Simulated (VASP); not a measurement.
# TiRh (Pm-3m) in VASP: electric field gradients with r2SCAN

Aim: the electric field gradients of TiRh with r2SCAN.

Everything below comes from runs of VASP 6.6.1. Logs are shortened: lines on timing, memory, paths and dates and some standing lists are left out, and cuts for length are marked.

## 1. The cell of the first run

It takes space group Pm-3m (No. 221, cubic). Conventional cell: a = 2.830 Å, b = 2.830 Å, c = 2.830 Å, α = 90.00°, β = 90.00°, γ = 90.00°. Ti (site symmetry m-3m) has 8 Rh at 2.45 Å and 6 Ti at 2.83 Å within 3.2 Å. Within 3.2 Å of Rh (site symmetry m-3m) lie 8 Ti at 2.45 Å and 6 Rh at 2.83 Å.

## 2. Electric field gradients, r2SCAN (11.34 Å³/atom)

POSCAR

```
TiRh
1.0
    2.8303488525      0.0000000000      0.0000000000
    0.0000000000      2.8303488525      0.0000000000
    0.0000000000      0.0000000000      2.8303488525
Ti Rh
1 1
Direct
    0.5000000000      0.5000000000      0.5000000000
    0.0000000000      0.0000000000      0.0000000000
```

INCAR.step1

```
SYSTEM = TiRh
  PREC = Accurate
  ENCUT = 520
  ISMEAR = -1
  SIGMA = 0.05
  LREAL = .False.
  LASPH = .True.
  NELM = 60
  NBANDS = 20
  GGA = PE
  ALGO = Normal
  EDIFF = 1E-4
  LWAVE = .True.
  LCHARG = .False.
```

INCAR.step2

```
SYSTEM = TiRh
  PREC = Accurate
  ENCUT = 520
  EDIFF = 1E-8
  ISMEAR = -1
  SIGMA = 0.05
  LREAL = .False.
  LASPH = .True.
  NELM = 60
  ALGO = Normal
  ISIF = 2
  LWAVE = .False.
  LCHARG = .False.
  METAGGA = R2SCAN
  LMIXTAU = .True.
  LEFG = .True.
  NBANDS = 20
  ISTART = 1
```

KPOINTS

```
Automatic mesh
0
Gamma
  12 12 12
  0 0 0
```

Potentials or basis: VASP PAW PBE potentials, release 64 (Ti_sv, Rh_pv).

The run is started by

```sh
> cat potpaw_PBE.64/Ti_sv/POTCAR potpaw_PBE.64/Rh_pv/POTCAR > POTCAR
> cp INCAR.step1 INCAR
> mpirun -np 1 vasp_std > vasp.out
> cp INCAR.step2 INCAR
> mpirun -np 1 vasp_std > vasp.out
```

OUTCAR:

```text
SYSTEM = TiRh
   PREC = Accurate
   ENCUT = 520
   EDIFF = 1E-8
   ISMEAR = -1
   LREAL = .False.
   LASPH = .True.
   NELM = 60
   ISIF = 2
   METAGGA = R2SCAN
   ISTART = 1

 ion  position               nearest neighbor table
   1  0.500  0.500  0.500-   2 2.45   2 2.45   2 2.45   2 2.45   2 2.45   2 2.45   2 2.45   2 2.45

   2  0.000  0.000  0.000-   1 2.45   1 2.45   1 2.45   1 2.45   1 2.45   1 2.45   1 2.45   1 2.45

  LATTYP: Found a simple cubic cell.
 ALAT       =     2.8303488525

  Lattice vectors:

 A1 = (   2.8303488525,   0.0000000000,   0.0000000000)
 A2 = (   0.0000000000,   2.8303488525,   0.0000000000)
 A3 = (   0.0000000000,   0.0000000000,   2.8303488525)

Analysis of symmetry for initial positions (statically):
=====================================================================
 Subroutine PRICEL returns:
 Original cell was already a primitive cell.

 Routine SETGRP: Setting up the symmetry group for a
 simple cubic supercell.

 Subroutine GETGRP returns: Found 48 space group operations
 (whereof 48 operations were pure point group operations)
 out of a pool of 48 trial point group operations.

The static configuration has the point symmetry O_h .

Analysis of symmetry for dynamics (positions and initial velocities):
=====================================================================
 Subroutine PRICEL returns:
 Original cell was already a primitive cell.

 Routine SETGRP: Setting up the symmetry group for a
 simple cubic supercell.

 Subroutine GETGRP returns: Found 48 space group operations
 (whereof 48 operations were pure point group operations)
 out of a pool of 48 trial point group operations.

The dynamic configuration has the point symmetry O_h .

 Subroutine INISYM returns: Found 48 space group operations
 (whereof 48 operations are pure point group operations),
 and found     1 'primitive' translations

----------------------------------------------------------------------------------------

                                     Primitive cell

  volume of cell :      22.6736

  direct lattice vectors                    reciprocal lattice vectors
     2.830348852  0.000000000  0.000000000     0.353313338  0.000000000  0.000000000
     0.000000000  2.830348852  0.000000000     0.000000000  0.353313338  0.000000000
     0.000000000  0.000000000  2.830348852     0.000000000  0.000000000  0.353313338

  length of vectors
     2.830348852  2.830348852  2.830348852     0.353313338  0.353313338  0.353313338

  position of ions in fractional coordinates (direct lattice)
     0.500000000  0.500000000  0.500000000
     0.000000000  0.000000000  0.000000000

  ion indices of the primitive-cell ions
   primitive index   ion index
                 1           1
                 2           2

----------------------------------------------------------------------------------------

 KPOINTS: Automatic mesh

Automatic generation of k-mesh.
 Grid dimensions read from file:
 generate k-points for:   12   12   12

 Generating k-lattice:

  Cartesian coordinates                     Fractional coordinates (reciprocal lattice)
     0.029442778  0.000000000  0.000000000     0.083333333  0.000000000  0.000000000
     0.000000000  0.029442778  0.000000000     0.000000000  0.083333333  0.000000000
     0.000000000  0.000000000  0.029442778     0.000000000  0.000000000  0.083333333

  Length of vectors
     0.029442778  0.029442778  0.029442778

  Shift w.r.t. Gamma in fractional coordinates (k-lattice)
     0.000000000  0.000000000  0.000000000

 Subroutine IBZKPT returns following result:
 ===========================================

 Found     84 irreducible k-points:

 Following reciprocal coordinates:
            Coordinates               Weight
  0.000000  0.000000  0.000000      1.000000
  0.083333  0.000000  0.000000      6.000000
  0.166667  0.000000  0.000000      6.000000
  0.250000  0.000000  0.000000      6.000000
  0.333333  0.000000  0.000000      6.000000
  0.416667  0.000000  0.000000      6.000000
[... 16 lines left out ...]
  0.333333  0.333333  0.000000     12.000000
  0.416667  0.333333  0.000000     24.000000
 [... further k-points ...]
   k-points           NKPTS =     84   k-points in BZ     NKDIM =     84   number of bands    NBANDS=     20
   number of dos      NEDOS =    301   number of ions     NIONS =      2
   total plane-waves  NPLWV =  13824
   dimension x,y,z NGX =    24 NGY =   24 NGZ =   24
   dimension x,y,z NGXF=    48 NGYF=   48 NGZF=   48
   ions per type =               1   1
   NGX,Y,Z   is equivalent  to a cutoff of  14.10, 14.10, 14.10 a.u.
   NGXF,Y,Z  is equivalent  to a cutoff of  28.19, 28.19, 28.19 a.u.
 SYSTEM =  TiRh
   PREC   = accura    normal or accurate (medium, high low for compatibility)
   ISTART =      1    job   : 0-new  1-cont  2-samecut
   ICHARG =      0    charge: 1-file 2-atom 10-const
   ISPIN  =      1    spin polarized calculation?
   LNONCOLLINEAR =      F non collinear calculations
   LSORBIT =      F    spin-orbit coupling
   LASPH  =      T    aspherical Exc in radial PAW
   ENCUT  =  520.0 eV  38.22 Ry    6.18 a.u.   5.26  5.26  5.26*2*pi/ulx,y,z
   NELM   =     60;   NELMIN=  2; NELMDL=  0     # of ELM steps
   EDIFF  = 0.1E-07   stopping-criterion for ELM
   LREAL  =      F    real-space projection
   EDIFFG = 0.1E-06   stopping-criterion for IOM
   NSW    =      0    number of steps for IOM
   IBRION =     -1    ionic relax: 0-MD 1-quasi-New 2-CG
   NFREE  =      0    steps in history (QN), initial steepest desc. (CG)
   ISIF   =      2    stress and relaxation
   ISYM   =      2    0-nonsym 1-usesym 2-fastsym
   POTIM  = 0.5000    time-step for ionic-motion
   TEBEG  =    0.0;   TEEND  =   0.0 temperature during run
   PSTRESS=    0.0 pullay stress
   NELECT =      27.0000    total number of electrons
   NUPDOWN=      -1.0000    fix difference up-down
   EMIN   =  10.00;   EMAX   =-10.00  energy-range for DOS
   EFERMI =   0.00;   METHOD = LEGACY
   ISMEAR =    -1;   SIGMA  =   0.05  broadening in eV -4-tet -1-fermi 0-gaus
   EFERMI_NEDOS =   21; number of points for ismear=-14 and -15
   IALGO  =     38    algorithm
   IMIX   =      4    mixing-type and parameters
     AMIX     =   0.40;   BMIX     =  1.00
     AMIX_MAG =   1.60;   BMIX_MAG =  1.00
  volume/ion in A,a.u.               =      11.34        76.50
  Fermi-wavevector in a.u.,A,eV,Ry     =   1.735226  3.279102 40.967282  3.011010
  Thomas-Fermi vector in A             =   2.808872
   LORBIT       =      0    0 simple, 1 ext, 2 COOP (PROOUT), +10 PAW based schemes
   METAGGA = R2SCAN    functional components
   LHFCALC =     F    Hartree Fock is set to
   AEXX    =    0.0000 exact exchange contribution
   IVDW    =     0    specifies the selected vdW correction
   LEPSILON=     F    determine dielectric tensor
   LRPA    =     F    only Hartree local field effects (RPA)
 non-spin polarized calculation
  energy-cutoff  :      520.00
  volume of cell :       22.67
 maximum number of plane-waves:       627
 NGX is ok and might be reduce to    24
   NGX = 11   NGY = 11   NGZ = 11

 number of electron      26.9999990 magnetization

 Free energy of the ion-electron system (eV)
  ---------------------------------------------------
  ext. energy  EPLUGINS =         0.00000000
  ---------------------------------------------------
  free energy    TOTEN  =       -36.99582205 eV

  energy without entropy =      -36.97932906  energy(sigma->0) =      -36.98757555

 E-fermi :  15.6017     XC(G=0): -15.7791

 val. band max:       15.5942574019   @ k =   0.4167   0.2500   0.0833
 cond. band min:      15.6030632072   @ k =   0.5000   0.2500   0.0000
 fundamental gap:      0.0088058053
 Fermi energy:        15.6017024565

 k-point     1 :       0.0000    0.0000    0.0000
  band No.  band energies     occupation
      1     -44.1281      2.00000
      2     -33.6754      2.00000
      3     -33.6754      2.00000
      4     -33.6754      2.00000
      5     -19.1351      2.00000
      6     -19.1351      2.00000
[... 12 lines left out ...]
     19      26.7295      0.00000
     20      26.7295      0.00000
[... 507 lines left out ...]
 k-point    24 :       0.4167    0.3333    0.0000
  band No.  band energies     occupation
      1     -44.0308      2.00000
      2     -33.9178      2.00000
      3     -33.8678      2.00000
      4     -33.6184      2.00000
      5     -19.5783      2.00000
      6     -19.4636      2.00000
[... 12 lines left out ...]
     19      20.6306      0.00000
     20      28.2789      0.00000

 [... further k-points ...]

------------------------ aborting loop because EDIFF is reached ----------------------------------------

  FORCE on cell =-STRESS in cart. coord.  units (eV):
  Direction    XX          YY          ZZ          XY          YZ          ZX
  --------------------------------------------------------------------------------------
  -------------------------------------------------------------------------------------
  Total       13.5716914     13.5716914     13.5716914      0.0000000     -0.0000000     -0.0000000
  in kB      959.0133533    959.0133533    959.0133533      0.0000000     -0.0000000     -0.0000000
  external PRESSURE =     959.0133533 kB  Pullay stress =       0.0000000 kB

 VOLUME and BASIS-vectors are now :
 -----------------------------------------------------------------------------
  energy-cutoff  :      520.00
  volume of cell :       22.67
      direct lattice vectors                 reciprocal lattice vectors
     2.830348852  0.000000000  0.000000000     0.353313338  0.000000000  0.000000000
     0.000000000  2.830348852  0.000000000     0.000000000  0.353313338  0.000000000
     0.000000000  0.000000000  2.830348852     0.000000000  0.000000000  0.353313338

 POSITION                                       TOTAL-FORCE (eV/Angst)
 -----------------------------------------------------------------------------------
      1.41517      1.41517      1.41517         0.000000      0.000000      0.000000
      0.00000      0.00000      0.00000         0.000000      0.000000      0.000000
 -----------------------------------------------------------------------------------
    total drift:                                0.000000      0.000000     -0.000000

  FREE ENERGIE OF THE ION-ELECTRON SYSTEM (eV)
  ---------------------------------------------------
  free  energy   TOTEN  =       -36.9958220452 eV

  energy  without entropy=      -36.9793290579  energy(sigma->0) =      -36.98757555

 Electric field gradients (V/A^2)
---------------------------------------------------------------------
 ion       V_xx      V_yy      V_zz      V_xy      V_xz      V_yz
---------------------------------------------------------------------
   1      -0.000    -0.000    -0.000     0.000     0.000     0.000
   2       0.000     0.000    -0.000     0.000     0.000     0.000
---------------------------------------------------------------------

 Electric field gradients after diagonalization (V/A^2)
 (convention: |V_zz| > |V_xx| > |V_yy|)
----------------------------------------------------------------------
 ion       V_xx      V_yy      V_zz     asymmetry (V_yy - V_xx)/ V_zz
----------------------------------------------------------------------
   1      -0.000    -0.000    -0.000      -0.037
   2      -0.000     0.000     0.000       0.957
----------------------------------------------------------------------

           NMR quadrupolar parameters

 Cq : quadrupolar parameter    Cq=e*Q*V_zz/h
 eta: asymmetry parameters     (V_yy - V_xx)/ V_zz
 Q  : nuclear electric quadrupole moment in mb (millibarn)
----------------------------------------------------------------------
 ion       Cq(MHz)       eta       Q (mb)
----------------------------------------------------------------------
   1      -0.000      -0.037       1.000
   2       0.000       0.957       1.000
----------------------------------------------------------------------
```

It took 1.9 min on 1 thread of Intel Xeon 8259CL, shared host; peak memory 0.17 GiB.

Results:

```yaml
Free_energy: -36.9958 eV
Pressure: 95.9 GPa
Band_gap_on_the_k_mesh: zero (an odd number of electrons rules out a gap without spin polarisation)
Largest_electric_field_gradient_by_atom: zero within the noise of the run
```

Caveat: the cell stands under pressure; the PAW data sets were made with another functional, which shifts forces and pressure a little.
